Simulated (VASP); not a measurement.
# IrRu (R-3m) in VASP: single point with PBEsol

Aim: the single point of IrRu with PBEsol.

Program: VASP 6.6.1. These are calculated values, not measurements. Logs are shortened: lines on timing, memory, paths and dates and some standing lists are left out, and cuts for length are marked.

### Step 1. The cell of the first run

Symmetry: R-3m, No. 166, trigonal system. Conventional cell: a = 2.687 Å, b = 2.687 Å, c = 13.158 Å, α = 90.00°, β = 90.00°, γ = 120.00°. Ru (site symmetry -3m) has 6 Ir at 2.69 Å and 6 Ru at 2.69 Å within 3.5 Å. Within 3.5 Å of Ir (site symmetry -3m) lie 6 Ru at 2.69 Å and 6 Ir at 2.69 Å.

### Step 2. Single point, PBEsol

The input, INCAR:

```
PREC = Accurate
ENCUT = 500
EDIFF = 1E-6
ISMEAR = 0
SIGMA = 0.1
LREAL = False
LASPH = True
NELM = 120
ALGO = Normal
ISIF = 2
LWAVE = False
LCHARG = True
GGA = PS
LELF = True
LVHAR = True
NBANDS = 18
GGA_COMPAT = False
```

The input, KPOINTS:

```
Automatic mesh
0
Gamma
  9 9 9
```

The input, POSCAR:

```
IrRu
1.0
    1.3432897393      0.7755486926      4.3859958946
   -1.3432897393      0.7755486926      4.3859958946
    0.0000000000     -1.5510973851      4.3859958946
Ru Ir
1 1
Direct
    0.5000000000      0.5000000000      0.5000000000
    0.0000000000      0.0000000000      0.0000000000
```

Potentials or basis: VASP PAW PBE potentials, release 64 (Ru_pv, Ir).

Run with:

```console
$ cat potpaw_PBE.64/Ru_pv/POTCAR potpaw_PBE.64/Ir/POTCAR > POTCAR
$ mpirun -np 1 vasp_std > vasp.out
```

OUTCAR:

```text
PREC = Accurate
   ENCUT = 500
   EDIFF = 1E-6
   ISMEAR = 0
   LREAL = False
   LASPH = True
   NELM = 120
   ISIF = 2
   GGA = PS

 ion  position               nearest neighbor table
   1  0.500  0.500  0.500-   2 2.69   2 2.69   2 2.69   2 2.69   2 2.69   2 2.69
   2  0.000  0.000  0.000-   1 2.69   1 2.69   1 2.69   1 2.69   1 2.69   1 2.69

  LATTYP: Found a trigonal (rhomboedric) cell.
 ALAT       =     4.6521890638
 COS(alpha) =     0.8332542865

  Lattice vectors:

 A1 = (   1.3432897393,   0.7755486926,   4.3859958946)
 A2 = (  -1.3432897393,   0.7755486926,   4.3859958946)
 A3 = (   0.0000000000,  -1.5510973851,   4.3859958946)

Analysis of symmetry for initial positions (statically):
=====================================================================
 Subroutine PRICEL returns:
 Original cell was already a primitive cell.

 Routine SETGRP: Setting up the symmetry group for a
 trigonal (rhombohedral) supercell.

 Subroutine GETGRP returns: Found 12 space group operations
 (whereof 12 operations were pure point group operations)
 out of a pool of 12 trial point group operations.

The static configuration has the point symmetry D_3d.

Analysis of symmetry for dynamics (positions and initial velocities):
=====================================================================
 Subroutine PRICEL returns:
 Original cell was already a primitive cell.

 Routine SETGRP: Setting up the symmetry group for a
 trigonal (rhombohedral) supercell.

 Subroutine GETGRP returns: Found 12 space group operations
 (whereof 12 operations were pure point group operations)
 out of a pool of 12 trial point group operations.

The dynamic configuration has the point symmetry D_3d.

 Subroutine INISYM returns: Found 12 space group operations
 (whereof 12 operations are pure point group operations),
 and found     1 'primitive' translations

----------------------------------------------------------------------------------------

                                     Primitive cell

  volume of cell :      27.4156

  direct lattice vectors                    reciprocal lattice vectors
     1.343289739  0.775548693  4.385995895     0.372220516  0.214901615  0.075999463
    -1.343289739  0.775548693  4.385995895    -0.372220516  0.214901615  0.075999463
     0.000000000 -1.551097385  4.385995895     0.000000000 -0.429803230  0.075999463

  length of vectors
     4.652189064  4.652189064  4.652189064     0.436470772  0.436470772  0.436470772

  position of ions in fractional coordinates (direct lattice)
     0.500000000  0.500000000  0.500000000
     0.000000000  0.000000000  0.000000000

  ion indices of the primitive-cell ions
   primitive index   ion index
                 1           1
                 2           2

----------------------------------------------------------------------------------------

 KPOINTS: Automatic mesh

Automatic generation of k-mesh.
 Grid dimensions read from file:
 generate k-points for:    9    9    9

 Generating k-lattice:

  Cartesian coordinates                     Fractional coordinates (reciprocal lattice)
     0.041357835  0.023877957  0.008444385     0.111111111  0.000000000  0.000000000
    -0.041357835  0.023877957  0.008444385     0.000000000  0.111111111  0.000000000
     0.000000000 -0.047755914  0.008444385    -0.000000000 -0.000000000  0.111111111

  Length of vectors
     0.048496752  0.048496752  0.048496752

  Shift w.r.t. Gamma in fractional coordinates (k-lattice)
     0.000000000  0.000000000  0.000000000

 Subroutine IBZKPT returns following result:
 ===========================================

 Found     85 irreducible k-points:

 Following reciprocal coordinates:
            Coordinates               Weight
  0.000000  0.000000  0.000000      1.000000
  0.111111  0.000000 -0.000000      6.000000
  0.222222 -0.000000 -0.000000      6.000000
  0.333333 -0.000000  0.000000      6.000000
  0.444444 -0.000000 -0.000000      6.000000
  0.111111  0.111111 -0.000000      6.000000
[... 16 lines left out ...]
 -0.333333  0.333333  0.000000      6.000000
  0.444444  0.444444 -0.000000      6.000000
 [... further k-points ...]
   k-points           NKPTS =     85   k-points in BZ     NKDIM =     85   number of bands    NBANDS=     18
   number of dos      NEDOS =    301   number of ions     NIONS =      2
   total plane-waves  NPLWV =  46656
   dimension x,y,z NGX =    36 NGY =   36 NGZ =   36
   dimension x,y,z NGXF=    72 NGYF=   72 NGZF=   72
   ions per type =               1   1
   NGX,Y,Z   is equivalent  to a cutoff of  12.86, 12.86, 12.86 a.u.
   NGXF,Y,Z  is equivalent  to a cutoff of  25.73, 25.73, 25.73 a.u.
 SYSTEM =  unknown system
   PREC   = accura    normal or accurate (medium, high low for compatibility)
   ISTART =      0    job   : 0-new  1-cont  2-samecut
   ICHARG =      2    charge: 1-file 2-atom 10-const
   ISPIN  =      1    spin polarized calculation?
   LNONCOLLINEAR =      F non collinear calculations
   LSORBIT =      F    spin-orbit coupling
   LASPH  =      T    aspherical Exc in radial PAW
   ENCUT  =  500.0 eV  36.75 Ry    6.06 a.u.   8.48  8.48  8.48*2*pi/ulx,y,z
   NELM   =    120;   NELMIN=  2; NELMDL= -5     # of ELM steps
   EDIFF  = 0.1E-05   stopping-criterion for ELM
   LREAL  =      F    real-space projection
   EDIFFG = 0.1E-04   stopping-criterion for IOM
   NSW    =      0    number of steps for IOM
   IBRION =     -1    ionic relax: 0-MD 1-quasi-New 2-CG
   NFREE  =      0    steps in history (QN), initial steepest desc. (CG)
   ISIF   =      2    stress and relaxation
   ISYM   =      2    0-nonsym 1-usesym 2-fastsym
   POTIM  = 0.5000    time-step for ionic-motion
   TEBEG  =    0.0;   TEEND  =   0.0 temperature during run
   PSTRESS=    0.0 pullay stress
   NELECT =      23.0000    total number of electrons
   NUPDOWN=      -1.0000    fix difference up-down
   EMIN   =  10.00;   EMAX   =-10.00  energy-range for DOS
   EFERMI =   0.00;   METHOD = LEGACY
   ISMEAR =     0;   SIGMA  =   0.10  broadening in eV -4-tet -1-fermi 0-gaus
   EFERMI_NEDOS =   21; number of points for ismear=-14 and -15
   IALGO  =     38    algorithm
   IMIX   =      4    mixing-type and parameters
     AMIX     =   0.40;   BMIX     =  1.00
     AMIX_MAG =   1.60;   BMIX_MAG =  1.00
  volume/ion in A,a.u.               =      13.71        92.50
  Fermi-wavevector in a.u.,A,eV,Ry     =   1.544014  2.917764 32.436026  2.383981
  Thomas-Fermi vector in A             =   2.649595
   LORBIT       =      0    0 simple, 1 ext, 2 COOP (PROOUT), +10 PAW based schemes
   GGA     = PS    functional components
   LHFCALC =     F    Hartree Fock is set to
   AEXX    =    0.0000 exact exchange contribution
   IVDW    =     0    specifies the selected vdW correction
   LEPSILON=     F    determine dielectric tensor
   LRPA    =     F    only Hartree local field effects (RPA)
 non-spin polarized calculation
 Gauss-broadening in eV      SIGMA  =   0.10
  energy-cutoff  :      500.00
  volume of cell :       27.42
 maximum number of plane-waves:       708
 NGX is ok and might be reduce to    36
   NGX = 17   NGY = 17   NGZ = 17

 number of electron      23.0000001 magnetization

 Free energy of the ion-electron system (eV)
  ---------------------------------------------------
  ext. energy  EPLUGINS =         0.00000000
  ---------------------------------------------------
  free energy    TOTEN  =       -19.97606456 eV

  energy without entropy =      -19.95945216  energy(sigma->0) =      -19.96775836

 E-fermi :  11.5694     XC(G=0): -14.2574

 val. band max:       11.5639150293   @ k =  -0.3333   0.3333   0.2222
 cond. band min:      11.5698109241   @ k =  -0.4444   0.4444   0.2222
 fundamental gap:      0.0058958949
 Fermi energy:        11.5694489934

 k-point     1 :       0.0000    0.0000    0.0000
  band No.  band energies     occupation
      1     -31.5541      2.00000
      2     -31.0553      2.00000
      3     -31.0553      2.00000
      4       1.5449      2.00000
      5       4.5629      2.00000
      6       7.8668      2.00000
[... 10 lines left out ...]
     17      21.8451      0.00000
     18      25.8214      0.00000

 k-point     2 :       0.1111    0.0000   -0.0000
  band No.  band energies     occupation
      1     -31.5423      2.00000
      2     -31.1519      2.00000
      3     -31.0779      2.00000
      4       2.0552      2.00000
      5       4.9667      2.00000
      6       7.5201      2.00000
[... 10 lines left out ...]
     17      21.8444      0.00000
     18      26.6838      0.00000

 k-point     3 :       0.2222   -0.0000   -0.0000
  band No.  band energies     occupation
      1     -31.5121      2.00000
      2     -31.3922      2.00000
      3     -31.1346      2.00000
      4       3.3762      2.00000
      5       5.8395      2.00000
      6       6.9529      2.00000
[... 10 lines left out ...]
     17      21.8443      0.00000
     18      26.6321      0.00000

 k-point     4 :       0.3333   -0.0000    0.0000
  band No.  band energies     occupation
      1     -31.6585      2.00000
      2     -31.4775      2.00000
      3     -31.1985      2.00000
      4       4.5934      2.00000
      5       6.0260      2.00000
      6       6.6527      2.00000
[... 375 lines left out ...]
      4       5.1613      2.00000
      5       5.3861      2.00000
      6       6.0399      2.00000
[... 10 lines left out ...]
     17      21.4105      0.00000
     18      21.8514      0.00000

 k-point    23 :      -0.3333    0.3333    0.0000
  band No.  band energies     occupation
      1     -31.6142      2.00000
      2     -31.6111      2.00000
      3     -31.4323      2.00000
      4       5.7533      2.00000
      5       6.3331      2.00000
      6       6.4382      2.00000
[... 10 lines left out ...]
     17      21.8392      0.00000
     18      22.1720      0.00000

 k-point    24 :       0.4444    0.4444   -0.0000
  band No.  band energies     occupation
      1     -31.8225      2.00000
      2     -31.4463      2.00000
      3     -31.2385      2.00000
      4       3.9788      2.00000
      5       4.5248      2.00000
      6       5.0483      2.00000
[... 10 lines left out ...]
     17      21.8367      0.00000
     18      23.7569      0.00000

 [... further k-points ...]

------------------------ aborting loop because EDIFF is reached ----------------------------------------

  FORCE on cell =-STRESS in cart. coord.  units (eV):
  Direction    XX          YY          ZZ          XY          YZ          ZX
  --------------------------------------------------------------------------------------
  -------------------------------------------------------------------------------------
  Total        0.0831319      0.0831319      0.0809484      0.0000000      0.0000000      0.0000000
  in kB        4.8582548      4.8582548      4.7306470      0.0000000      0.0000000      0.0000000
  external PRESSURE =       4.8157189 kB  Pullay stress =       0.0000000 kB

 VOLUME and BASIS-vectors are now :
 -----------------------------------------------------------------------------
  energy-cutoff  :      500.00
  volume of cell :       27.42
      direct lattice vectors                 reciprocal lattice vectors
     1.343289739  0.775548693  4.385995895     0.372220516  0.214901615  0.075999463
    -1.343289739  0.775548693  4.385995895    -0.372220516  0.214901615  0.075999463
     0.000000000 -1.551097385  4.385995895     0.000000000 -0.429803230  0.075999463

 POSITION                                       TOTAL-FORCE (eV/Angst)
 -----------------------------------------------------------------------------------
      0.00000      0.00000      6.57899         0.000000      0.000000     -0.000000
      0.00000      0.00000      0.00000        -0.000000     -0.000000      0.000000
 -----------------------------------------------------------------------------------
    total drift:                                0.000000     -0.000000      0.000000

  FREE ENERGIE OF THE ION-ELECTRON SYSTEM (eV)
  ---------------------------------------------------
  free  energy   TOTEN  =       -19.9760645582 eV

  energy  without entropy=      -19.9594521628  energy(sigma->0) =      -19.96775836
```

Wall time 74 s (1 thread of Intel Xeon 8481C, shared host); peak memory 0.24 GiB.

Results:

```
Free energy            : -19.9761 eV
Pressure               : 0.5 GPa
Band gap on the k mesh : zero (an odd number of electrons rules out a gap without spin polarisation)
```

Caveat: the PAW data sets were made with another functional, which shifts forces and pressure a little; spin-orbit coupling is left out, which moves the levels of the heavy elements.
